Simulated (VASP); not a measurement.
# ZrTiO4 (I-4m2) in VASP: further runs

Runs on ZrTiO4. Level: PBE. Tasks: single point.

Program: VASP 6.6.1. These are calculated values, not measurements. Logs are shortened: lines on timing, memory, paths and dates and some standing lists are left out, and cuts for length are marked.

## 1. The cell of the first run

Symmetry: I-4m2, No. 119, tetragonal system. The conventional cell has a = 3.700 Å, b = 3.700 Å, c = 9.852 Å, α = 90.00°, β = 90.00°, γ = 90.00°. Within 2.5 Å of Zr (site symmetry -4m2) lie 6 O at 1.91 to 1.99 Å. Within 2.5 Å of Ti (site symmetry -4m2) lie 6 O at 1.91 to 1.99 Å. O (site symmetry 2mm) has 2 Ti at 1.91 Å and 1 Zr at 1.99 Å and 2 O at 2.39 Å within 2.5 Å. O (site symmetry 2mm) has 2 Zr at 1.91 Å and 1 Ti at 1.99 Å and 2 O at 2.39 Å within 2.5 Å.

## 2. Single point, PBE, collinear spin

File INCAR:

```
SYSTEM = ZrTiO4
PREC = Accurate ; ENCUT = 600
EDIFF = 1E-6 ; ISMEAR = 0
SIGMA = 0.1 ; LREAL = .False.
LASPH = .True. ; NELM = 200
ALGO = Normal ; ISIF = 2
LWAVE = .False. ; LCHARG = .True.
ISPIN = 2 ; MAGMOM = 0 1 0 0 0 0
LORBIT = 11 ; LMAXMIX = 4
GGA = PE ; LELF = .True.
LVHAR = .True. ; NBANDS = 37
GGA_COMPAT = .False.
```

File KPOINTS:

```
Automatic mesh
0
Gamma
  6 6 6
  0 0 0
```

File POSCAR:

```
ZrTiO4
1.0
   -1.8499186400      1.8499186400      4.9260034600
    1.8499186400     -1.8499186400      4.9260034600
    1.8499186400      1.8499186400     -4.9260034600
Zr Ti O
1 1 4
Direct
    0.0000000000      0.0000000000      0.0000000000
    0.7500000000      0.2500000000      0.5000000000
    0.7983924700      0.7983924700      0.0000000000
    0.2016075300      0.2016075300      0.0000000000
    0.9516075300      0.4516075300      0.5000000000
    0.5483924700      0.0483924700      0.5000000000
```

Potentials or basis: VASP PAW PBE potentials, release 64 (Zr_sv, Ti_sv, O).

Launch:

```bash
$ cat potpaw_PBE.64/Zr_sv/POTCAR potpaw_PBE.64/Ti_sv/POTCAR potpaw_PBE.64/O/POTCAR > POTCAR
$ mpirun -np 1 vasp_std > vasp.out
```

OUTCAR:

```text
SYSTEM = ZrTiO4
   PREC = Accurate
   ENCUT = 600
   EDIFF = 1E-6
   ISMEAR = 0
   LREAL = .False.
   LASPH = .True.
   NELM = 200
   ISIF = 2
   ISPIN = 2
   LORBIT = 11
   GGA = PE

 ion  position               nearest neighbor table
   1  0.000  0.000  0.000-   5 1.91   6 1.91   6 1.91   5 1.91   4 1.99   3 1.99   2 3.08   2 3.08
                             2 3.08   2 3.08
   2  0.750  0.250  0.500-   4 1.91   3 1.91   3 1.91   4 1.91   5 1.99   6 1.99   1 3.08   1 3.08
                             1 3.08   1 3.08
   3  0.798  0.798  0.000-   2 1.91   2 1.91   1 1.99
   4  0.202  0.202  0.000-   2 1.91   2 1.91   1 1.99
   5  0.952  0.452  0.500-   1 1.91   1 1.91   2 1.99
   6  0.548  0.048  0.500-   1 1.91   1 1.91   2 1.99

  LATTYP: Found a body centered tetragonal cell.
 ALAT       =     3.6998372800
 C/A-ratio  =     2.6628216796

  Lattice vectors:

 A1 = (  -1.8499186400,   1.8499186400,   4.9260034600)
 A2 = (   1.8499186400,  -1.8499186400,   4.9260034600)
 A3 = (   1.8499186400,   1.8499186400,  -4.9260034600)

Analysis of symmetry for initial positions (statically):
=====================================================================
 Subroutine PRICEL returns:
 Original cell was already a primitive cell.

 Routine SETGRP: Setting up the symmetry group for a
 body centered tetragonal supercell.

 Subroutine GETGRP returns: Found  8 space group operations
 (whereof  8 operations were pure point group operations)
 out of a pool of 16 trial point group operations.

The static configuration has the point symmetry D_2d.

Analysis of symmetry for dynamics (positions and initial velocities):
=====================================================================
 Subroutine PRICEL returns:
 Original cell was already a primitive cell.

 Routine SETGRP: Setting up the symmetry group for a
 body centered tetragonal supercell.

 Subroutine GETGRP returns: Found  8 space group operations
 (whereof  8 operations were pure point group operations)
 out of a pool of 16 trial point group operations.

The dynamic configuration has the point symmetry D_2d.

Analysis of structural, dynamic, and magnetic symmetry:
=====================================================================
 Subroutine PRICEL returns:
 Original cell was already a primitive cell.

 Routine SETGRP: Setting up the symmetry group for a
 body centered tetragonal supercell.
[... 146 lines left out ...]
  energy-cutoff  :      600.00
  volume of cell :       67.43
 maximum number of plane-waves:      2291
 NGX is ok and might be reduce to    48
   NGX = 23   NGY = 23   NGZ = 23

 number of electron      48.0000001 magnetization      -0.0000122

 number of electron      48.0000001 magnetization       0.0000004

 Free energy of the ion-electron system (eV)
  ---------------------------------------------------
  ext. energy  EPLUGINS =         0.00000000
  ---------------------------------------------------
  free energy    TOTEN  =       -53.64133890 eV

  energy without entropy =      -53.64133890  energy(sigma->0) =      -53.64133890

 E-fermi :   5.0854     XC(G=0): -10.9887

 val. band max:        4.5843356301   @ k =   0.5000   0.5000   0.5000
 cond. band min:       7.0713040890   @ k =   0.0000   0.0000   0.0000
 fundamental gap:      2.4869684589
 Fermi energy:         5.0854007830

 spin component 1

 k-point     1 :       0.0000    0.0000    0.0000
  band No.  band energies     occupation
      1     -51.6594      1.00000
      2     -41.2564      1.00000
      3     -28.0039      1.00000
      4     -27.8955      1.00000
      5     -27.8955      1.00000
      6     -20.1737      1.00000
[... 925 lines left out ...]
     35      16.3521      0.00000
     36      17.5078      0.00000

 [... further k-points ...]

 spin component 2

 k-point     1 :       0.0000    0.0000    0.0000
  band No.  band energies     occupation
      1     -51.6594      1.00000
      2     -41.2564      1.00000
      3     -28.0040      1.00000
      4     -27.8956      1.00000
      5     -27.8956      1.00000
      6     -20.1737      1.00000
[... 925 lines left out ...]
     35      16.3521      0.00000
     36      17.5078      0.00000

 [... further k-points ...]

 [bands above 36 left out]

------------------------ aborting loop because EDIFF is reached ----------------------------------------

  FORCE on cell =-STRESS in cart. coord.  units (eV):
  Direction    XX          YY          ZZ          XY          YZ          ZX
  --------------------------------------------------------------------------------------
  -------------------------------------------------------------------------------------
  Total       18.8982230     18.8982230     19.5266368      0.0000000      0.0000000      0.0000000
  in kB      449.0261056    449.0261056    463.9573606      0.0000000      0.0000000      0.0000000
  external PRESSURE =     454.0031906 kB  Pullay stress =       0.0000000 kB

 VOLUME and BASIS-vectors are now :
 -----------------------------------------------------------------------------
  energy-cutoff  :      600.00
  volume of cell :       67.43
      direct lattice vectors                 reciprocal lattice vectors
    -1.849918640  1.849918640  4.926003460     0.000000000  0.270282157  0.101502162
     1.849918640 -1.849918640  4.926003460     0.270282157  0.000000000  0.101502162
     1.849918640  1.849918640 -4.926003460     0.270282157  0.270282157  0.000000000

 POSITION                                       TOTAL-FORCE (eV/Angst)
 -----------------------------------------------------------------------------------
      0.00000      0.00000      0.00000        -0.000000      0.000000     -0.000000
      0.00000      1.84992      2.46300        -0.000000      0.000000     -0.000000
      0.00000      0.00000      7.86577        -0.000000      0.000000     -3.517609
      0.00000      0.00000      1.98624        -0.000000      0.000000      3.517609
      0.00000      1.84992      4.44924         0.000000     -0.000000     -1.715741
     -0.00000      1.84992      0.47676         0.000000     -0.000000      1.715741
 -----------------------------------------------------------------------------------
    total drift:                                0.000000     -0.000000      0.000000

  FREE ENERGIE OF THE ION-ELECTRON SYSTEM (eV)
  ---------------------------------------------------
  free  energy   TOTEN  =       -53.6413389019 eV

  energy  without entropy=      -53.6413389019  energy(sigma->0) =      -53.64133890

 total charge

# of ion       s       p       d       tot
------------------------------------------
    1        2.259   6.167   1.863  10.288
    2        2.232   6.316   1.803  10.351
    3        1.574   3.567   0.000   5.140
    4        1.574   3.567   0.000   5.140
    5        1.583   3.626   0.000   5.209
    6        1.583   3.626   0.000   5.209
--------------------------------------------------
tot         10.804  26.868   3.666  41.337

 magnetization (x)

# of ion       s       p       d       tot
------------------------------------------
    1       -0.000   0.000  -0.000  -0.000
    2       -0.000  -0.000   0.000   0.000
    3        0.000   0.000   0.000   0.000
    4        0.000   0.000   0.000   0.000
    5       -0.000   0.000   0.000   0.000
    6       -0.000   0.000   0.000   0.000
--------------------------------------------------
tot         -0.000   0.000   0.000   0.000
```

OSZICAR:

```text
N       E                     dE             d eps       ncg     rms          rms(c)
DAV:   1     0.624795625945E+03    0.62480E+03   -0.26868E+04  4440   0.159E+03
DAV:   2     0.643802430916E+01   -0.61836E+03   -0.56724E+03  4667   0.455E+02
DAV:   3    -0.635522089966E+02   -0.69990E+02   -0.68512E+02  5945   0.154E+02
DAV:   4    -0.678153707559E+02   -0.42632E+01   -0.42484E+01  6428   0.320E+01
DAV:   5    -0.679390659135E+02   -0.12370E+00   -0.12368E+00  5546   0.469E+00    0.550E+01
DAV:   6    -0.535589280716E+02    0.14380E+02   -0.41115E+01  5454   0.676E+01    0.204E+01
DAV:   7    -0.538046355668E+02   -0.24571E+00   -0.65184E+00  4820   0.235E+01    0.172E+01
DAV:   8    -0.536866484777E+02    0.11799E+00   -0.81566E-01  5991   0.120E+01    0.401E+00
DAV:   9    -0.536462921582E+02    0.40356E-01   -0.18443E-01  5308   0.452E+00    0.177E+00
DAV:  10    -0.536395980473E+02    0.66941E-02   -0.20716E-02  5914   0.116E+00    0.445E-01
DAV:  11    -0.536411776649E+02   -0.15796E-02   -0.42045E-03  5160   0.517E-01    0.529E-01
DAV:  12    -0.536412845055E+02   -0.10684E-03   -0.11239E-03  5183   0.323E-01    0.783E-02
DAV:  13    -0.536413469433E+02   -0.62438E-04   -0.15277E-04  6404   0.868E-02    0.114E-01
DAV:  14    -0.536413399697E+02    0.69736E-05   -0.54389E-05  4712   0.574E-02    0.450E-02
DAV:  15    -0.536413388110E+02    0.11587E-05   -0.12883E-05  5068   0.331E-02    0.824E-03
DAV:  16    -0.536413389019E+02   -0.90848E-07   -0.23843E-06  4346   0.126E-02
   1 F= -.53641339E+02 E0= -.53641339E+02  d E =-.653951E-14  mag=     0.0000
```

Run time: 11 min. Hardware: 1 thread of Oxide Virtual Turin-like, shared host; peak memory 0.45 GiB.

What came out:

| Quantity | Value |
| --- | --- |
| Free energy | -53.6413 eV |
| Pressure | 45.4 GPa |
| Largest force | 3.518 eV/Å |
| Band gap on the k mesh | 2.49 eV (least direct gap 2.55 eV) |
| Net moment | 0.00 μB per cell |
| Valence electrons inside the program's atomic spheres | Zr 10.29; Ti 10.35; O 5.14, 5.21 (each value once) |

Forces on the atoms (eV/Å):
```
Zr   0.000  0.000  0.000
Ti   0.000  0.000  0.000
O    0.000  0.000 -3.518
O    0.000  0.000  3.518
O    0.000  0.000 -1.716
O    0.000  0.000  1.716
```

Stress tensor (GPa, compression positive):
```
44.90  0.00  0.00
 0.00 44.90  0.00
 0.00  0.00 46.40
```

Levels at points of the mesh, in eV from the valence-band top:
Spin up:
```
           k point  band 21  band 22  band 23  band 24  band 25  band 26  band 27  band 28
(0.00, 0.00, 0.00)    -0.68    -0.68    -0.30    -0.30     2.49     4.47     4.47     5.25
(0.50, 0.00, 0.00)    -1.88    -1.16    -0.74    -0.27     3.72     3.91     4.16     5.53
(0.50, 0.50, 0.00)    -2.00    -1.88    -0.39    -0.27     3.46     3.83     4.63     5.90
(0.50, 0.50, 0.50)    -0.90    -0.90     0.00     0.00     2.55     4.41     4.41     5.12
```
Spin down:
```
           k point  band 22  band 23  band 24  band 25  band 26  band 27
(0.00, 0.00, 0.00)    -0.68    -0.30    -0.30     2.49     4.47     4.47
(0.50, 0.00, 0.00)    -1.16    -0.74    -0.27     3.72     3.91     4.16
(0.50, 0.50, 0.00)    -1.88    -0.39    -0.27     3.46     3.83     4.63
(0.50, 0.50, 0.50)    -0.90     0.00     0.00     2.55     4.41     4.41
```

Caveat: the cell stands under pressure; forces of over 1 eV/Å act on the atoms, so gaps and moduli don't describe the material at rest.

## 3. Single point, PBE

This run uses another cell than the first one, of 13.11 Å³/atom.

File INCAR:

```
PREC = Accurate
ENCUT = 600
EDIFF = 1E-6
ISMEAR = 0
SIGMA = 0.02
LREAL = F
LASPH = T
NELM = 120
ALGO = Normal
ISIF = 2
LWAVE = F
LCHARG = F
GGA = PE
NBANDS = 33
GGA_COMPAT = F
```

File KPOINTS:

```
Automatic mesh
0
Gamma
  10 10 10
```

File POSCAR:

```
ZrTiO4
1.0
   -1.9580470983      1.9580470983      5.1276765452
    1.9580470983     -1.9580470983      5.1276765452
    1.9580470983      1.9580470983     -5.1276765452
Zr Ti O
1 1 4
Direct
    0.0000000000      0.0000000000      0.0000000000
    0.7500000000      0.2500000000      0.5000000000
    0.7867154203      0.7867154203      0.0000000000
    0.2132845797      0.2132845797      0.0000000000
    0.9435118714      0.4435118714      0.5000000000
    0.5564881286      0.0564881286      0.5000000000
```

Potentials or basis: VASP PAW PBE potentials, release 64 (Zr_sv, Ti_sv, O).

Launch:

```bash
$ cat potpaw_PBE.64/Zr_sv/POTCAR potpaw_PBE.64/Ti_sv/POTCAR potpaw_PBE.64/O/POTCAR > POTCAR
$ mpirun -np 1 vasp_std > vasp.out
```

OUTCAR:

```text
PREC = Accurate
   ENCUT = 600
   EDIFF = 1E-6
   ISMEAR = 0
   LREAL = F
   LASPH = T
   NELM = 120
   ISIF = 2
   GGA = PE

 ion  position               nearest neighbor table
   1  0.000  0.000  0.000-   6 2.04   5 2.04   6 2.04   5 2.04   4 2.19   3 2.19   2 3.23   2 3.23
                             2 3.23   2 3.23
   2  0.750  0.250  0.500-   5 1.98   6 1.98   3 1.99   4 1.99   3 1.99   4 1.99   1 3.23   1 3.23
                             1 3.23   1 3.23
   3  0.787  0.787  0.000-   2 1.99   2 1.99   1 2.19
   4  0.213  0.213  0.000-   2 1.99   2 1.99   1 2.19
   5  0.944  0.444  0.500-   2 1.98   1 2.04   1 2.04
[... 1072 lines left out ...]
  -------------------------------------------------------------------------------------
  Total        0.1331861      0.1331861      0.1472798      0.0000000     -0.0000000      0.0000000
  in kB        2.7135793      2.7135793      3.0007306      0.0000000     -0.0000000      0.0000000
  external PRESSURE =       2.8092964 kB  Pullay stress =       0.0000000 kB

 VOLUME and BASIS-vectors are now :
 -----------------------------------------------------------------------------
  energy-cutoff  :      600.00
  volume of cell :       78.64
      direct lattice vectors                 reciprocal lattice vectors
    -1.958047098  1.958047098  5.127676545     0.000000000  0.255356472  0.097510051
     1.958047098 -1.958047098  5.127676545     0.255356472  0.000000000  0.097510051
     1.958047098  1.958047098 -5.127676545     0.255356472  0.255356472  0.000000000

 POSITION                                       TOTAL-FORCE (eV/Angst)
 -----------------------------------------------------------------------------------
      0.00000      0.00000      0.00000         0.000000     -0.000000      0.000000
     -0.00000      1.95805      2.56384         0.000000     -0.000000      0.000000
      0.00000      0.00000      8.06804         0.000000     -0.000000     -0.000456
      0.00000      0.00000      2.18731         0.000000     -0.000000      0.000456
      0.00000      1.95805      4.54837        -0.000000      0.000000      0.018581
      0.00000      1.95805      0.57931        -0.000000      0.000000     -0.018581
 -----------------------------------------------------------------------------------
    total drift:                               -0.000000      0.000000     -0.000000

  FREE ENERGIE OF THE ION-ELECTRON SYSTEM (eV)
  ---------------------------------------------------
  free  energy   TOTEN  =       -55.5318932540 eV

  energy  without entropy=      -55.5318932540  energy(sigma->0) =      -55.53189325
```

stdout:

```text
POSCAR found type information on POSCAR ZrTiO
 POSCAR found :  3 types and       6 ions
 scaLAPACK will be used
 LDA part: xc-table for (Slater+PW92), standard interpolation
 POSCAR, INCAR and KPOINTS ok, starting setup
 FFT: planning ... GRIDC
 FFT: planning ... GRID_SOFT
 FFT: planning ... GRID
 WAVECAR not read
 entering main loop
```

It took 12 min on 1 thread of Oxide Virtual Turin-like, shared host; peak memory 0.5 GiB.

What came out:

- Free energy: -55.5319 eV
- Pressure: 0.3 GPa
- Largest force: 0.019 eV/Å
- Band gap on the k mesh: 2.20 eV (least direct gap 2.48 eV)

Forces on the atoms (eV/Å):
```
Zr   0.000  0.000  0.000
Ti   0.000  0.000  0.000
O    0.000  0.000  0.000
O    0.000  0.000  0.000
O    0.000  0.000  0.019
O    0.000  0.000 -0.019
```

## 4. Single point, PBE, collinear spin

This run uses another cell than the first one, of 13.09 Å³/atom.

File INCAR:

```
SYSTEM = ZrTiO4
PREC     = Accurate       ! precision mode
ENCUT    = 600            ! plane-wave cutoff, eV
EDIFF    = 1E-6           ! SCF threshold, eV
ISMEAR   = 0              ! smearing method
SIGMA    = 0.1            ! smearing width, eV
LREAL    = .FALSE.        ! projectors in reciprocal space
LASPH    = .TRUE.         ! aspherical terms in the spheres
NELM     = 200            ! most SCF steps
ALGO     = Normal         ! electronic algorithm
ISIF     = 2              ! what is computed and relaxed
LWAVE    = .FALSE.        ! write WAVECAR
LCHARG   = .FALSE.        ! write CHGCAR
ISPIN    = 2              ! spin polarisation
MAGMOM   = 0 1 0 0 0 0    ! initial moments
LORBIT   = 11             ! projections on sites
LMAXMIX  = 4              ! l up to which the mixer works
GGA      = PE             ! functional
NBANDS   = 37             ! bands
GGA_COMPAT= .FALSE.
```

File KPOINTS:

```
Automatic mesh
0
G
  6 6 6
  0 0 0
```

File POSCAR:

```
ZrTiO4
1.0
   -1.9570165346      1.9570165346      5.1268948040
    1.9570165346     -1.9570165346      5.1268948040
    1.9570165346      1.9570165346     -5.1268948040
Zr Ti O
1 1 4
Direct
    0.0000000000      0.0000000000      0.0000000000
    0.7500000000      0.2500000000      0.5000000000
    0.7866667855      0.7866667855      0.0000000000
    0.2133332145      0.2133332145      0.0000000000
    0.9435456031      0.4435456031      0.5000000000
    0.5564543969      0.0564543969      0.5000000000
```

Launch:

```bash
$ cat potpaw_PBE.64/Zr_sv/POTCAR potpaw_PBE.64/Ti_sv/POTCAR potpaw_PBE.64/O/POTCAR > POTCAR
$ mpirun -np 1 vasp_std > vasp.out
```

Wall time 6.5 min (1 thread of Oxide Virtual Turin-like, shared host); peak memory 0.46 GiB.

It converged, with:

```
Free energy                                           : -55.5316 eV
Pressure                                              : 0.5 GPa
Largest force                                         : 0.011 eV/Å
Band gap on the k mesh                                : 2.20 eV (least direct gap 2.49 eV)
Net moment                                            : 0.00 μB per cell
Valence electrons inside the program's atomic spheres : Zr 9.72; Ti 10.15; O 5.03, 5.11 (each value once)
```

Forces on the atoms (eV/Å):
```
Zr   0.000  0.000  0.000
Ti   0.000  0.000  0.000
O    0.000  0.000  0.002
O    0.000  0.000 -0.002
O    0.000  0.000  0.011
O    0.000  0.000 -0.011
```

Stress tensor (GPa, compression positive):
```
0.49 0.00 0.00
0.00 0.49 0.00
0.00 0.00 0.40
```

Levels at points of the mesh, in eV from the valence-band top:
Spin up:
```csv
k point,band 22,band 23,band 24,band 25,band 26,band 27
"(0.00, 0.00, 0.00)",-0.99,-0.45,-0.45,2.20,3.54,3.54
"(0.50, 0.00, 0.00)",-1.00,-0.87,-0.77,3.20,3.40,3.61
"(0.50, 0.50, 0.00)",-2.02,-0.57,0.00,3.21,3.51,3.97
"(0.50, 0.50, 0.50)",-1.11,-0.21,-0.21,2.28,3.50,3.50
```
Spin down:
```tsv
k point	band 20	band 21	band 22	band 23	band 24	band 25	band 26	band 27	band 28	band 29
(0.00, 0.00, 0.00)	-1.00	-1.00	-0.99	-0.45	-0.45	2.20	3.54	3.54	4.05	4.51
(0.50, 0.00, 0.00)	-1.86	-1.69	-1.00	-0.87	-0.77	3.20	3.40	3.61	4.47	5.53
(0.50, 0.50, 0.00)	-2.27	-2.04	-2.02	-0.57	0.00	3.21	3.51	3.97	4.82	4.86
(0.50, 0.50, 0.50)	-1.20	-1.20	-1.11	-0.21	-0.21	2.28	3.50	3.50	3.94	4.44
```

A k mesh can miss the band edges.

## 5. The runs side by side

| spin | cell | k mesh | smearing | gap on the mesh (eV) | pressure (GPa) | moment (μB) | largest force (eV/Å) |
| --- | --- | --- | --- | --- | --- | --- | --- |
| collinear | a = 5.578 Å, angles 141.3, 141.3, 55.9°, 6 atoms, atomic positions A | 6 × 6 × 6 | gaussian 0.1 eV | 2.49 | 45.4 | 0.00 | 3.52 |
| off | a = 5.828 Å, angles 140.7, 140.7, 56.7°, 6 atoms, atomic positions B | 10 × 10 × 10 | gaussian 0.02 eV | 2.20 | 0.3 | - | 0.02 |
| collinear | a = 5.826 Å, angles 140.7, 140.7, 56.7°, 6 atoms, atomic positions B | 6 × 6 × 6 | gaussian 0.1 eV | 2.20 | 0.5 | 0.00 | 0.01 |

Alike in all rows: task single point; level PBE; potentials or basis VASP PAW PBE potentials, release 64 (Zr_sv, Ti_sv, O); cutoff (eV) 600.

Caveats: the cell stands under pressure (at least some runs); forces of over 1 eV/Å act on the atoms, so gaps and moduli don't describe the material at rest (at least some runs).

Total energies depend on the potentials used, so only differences within one code and one set of settings carry meaning.
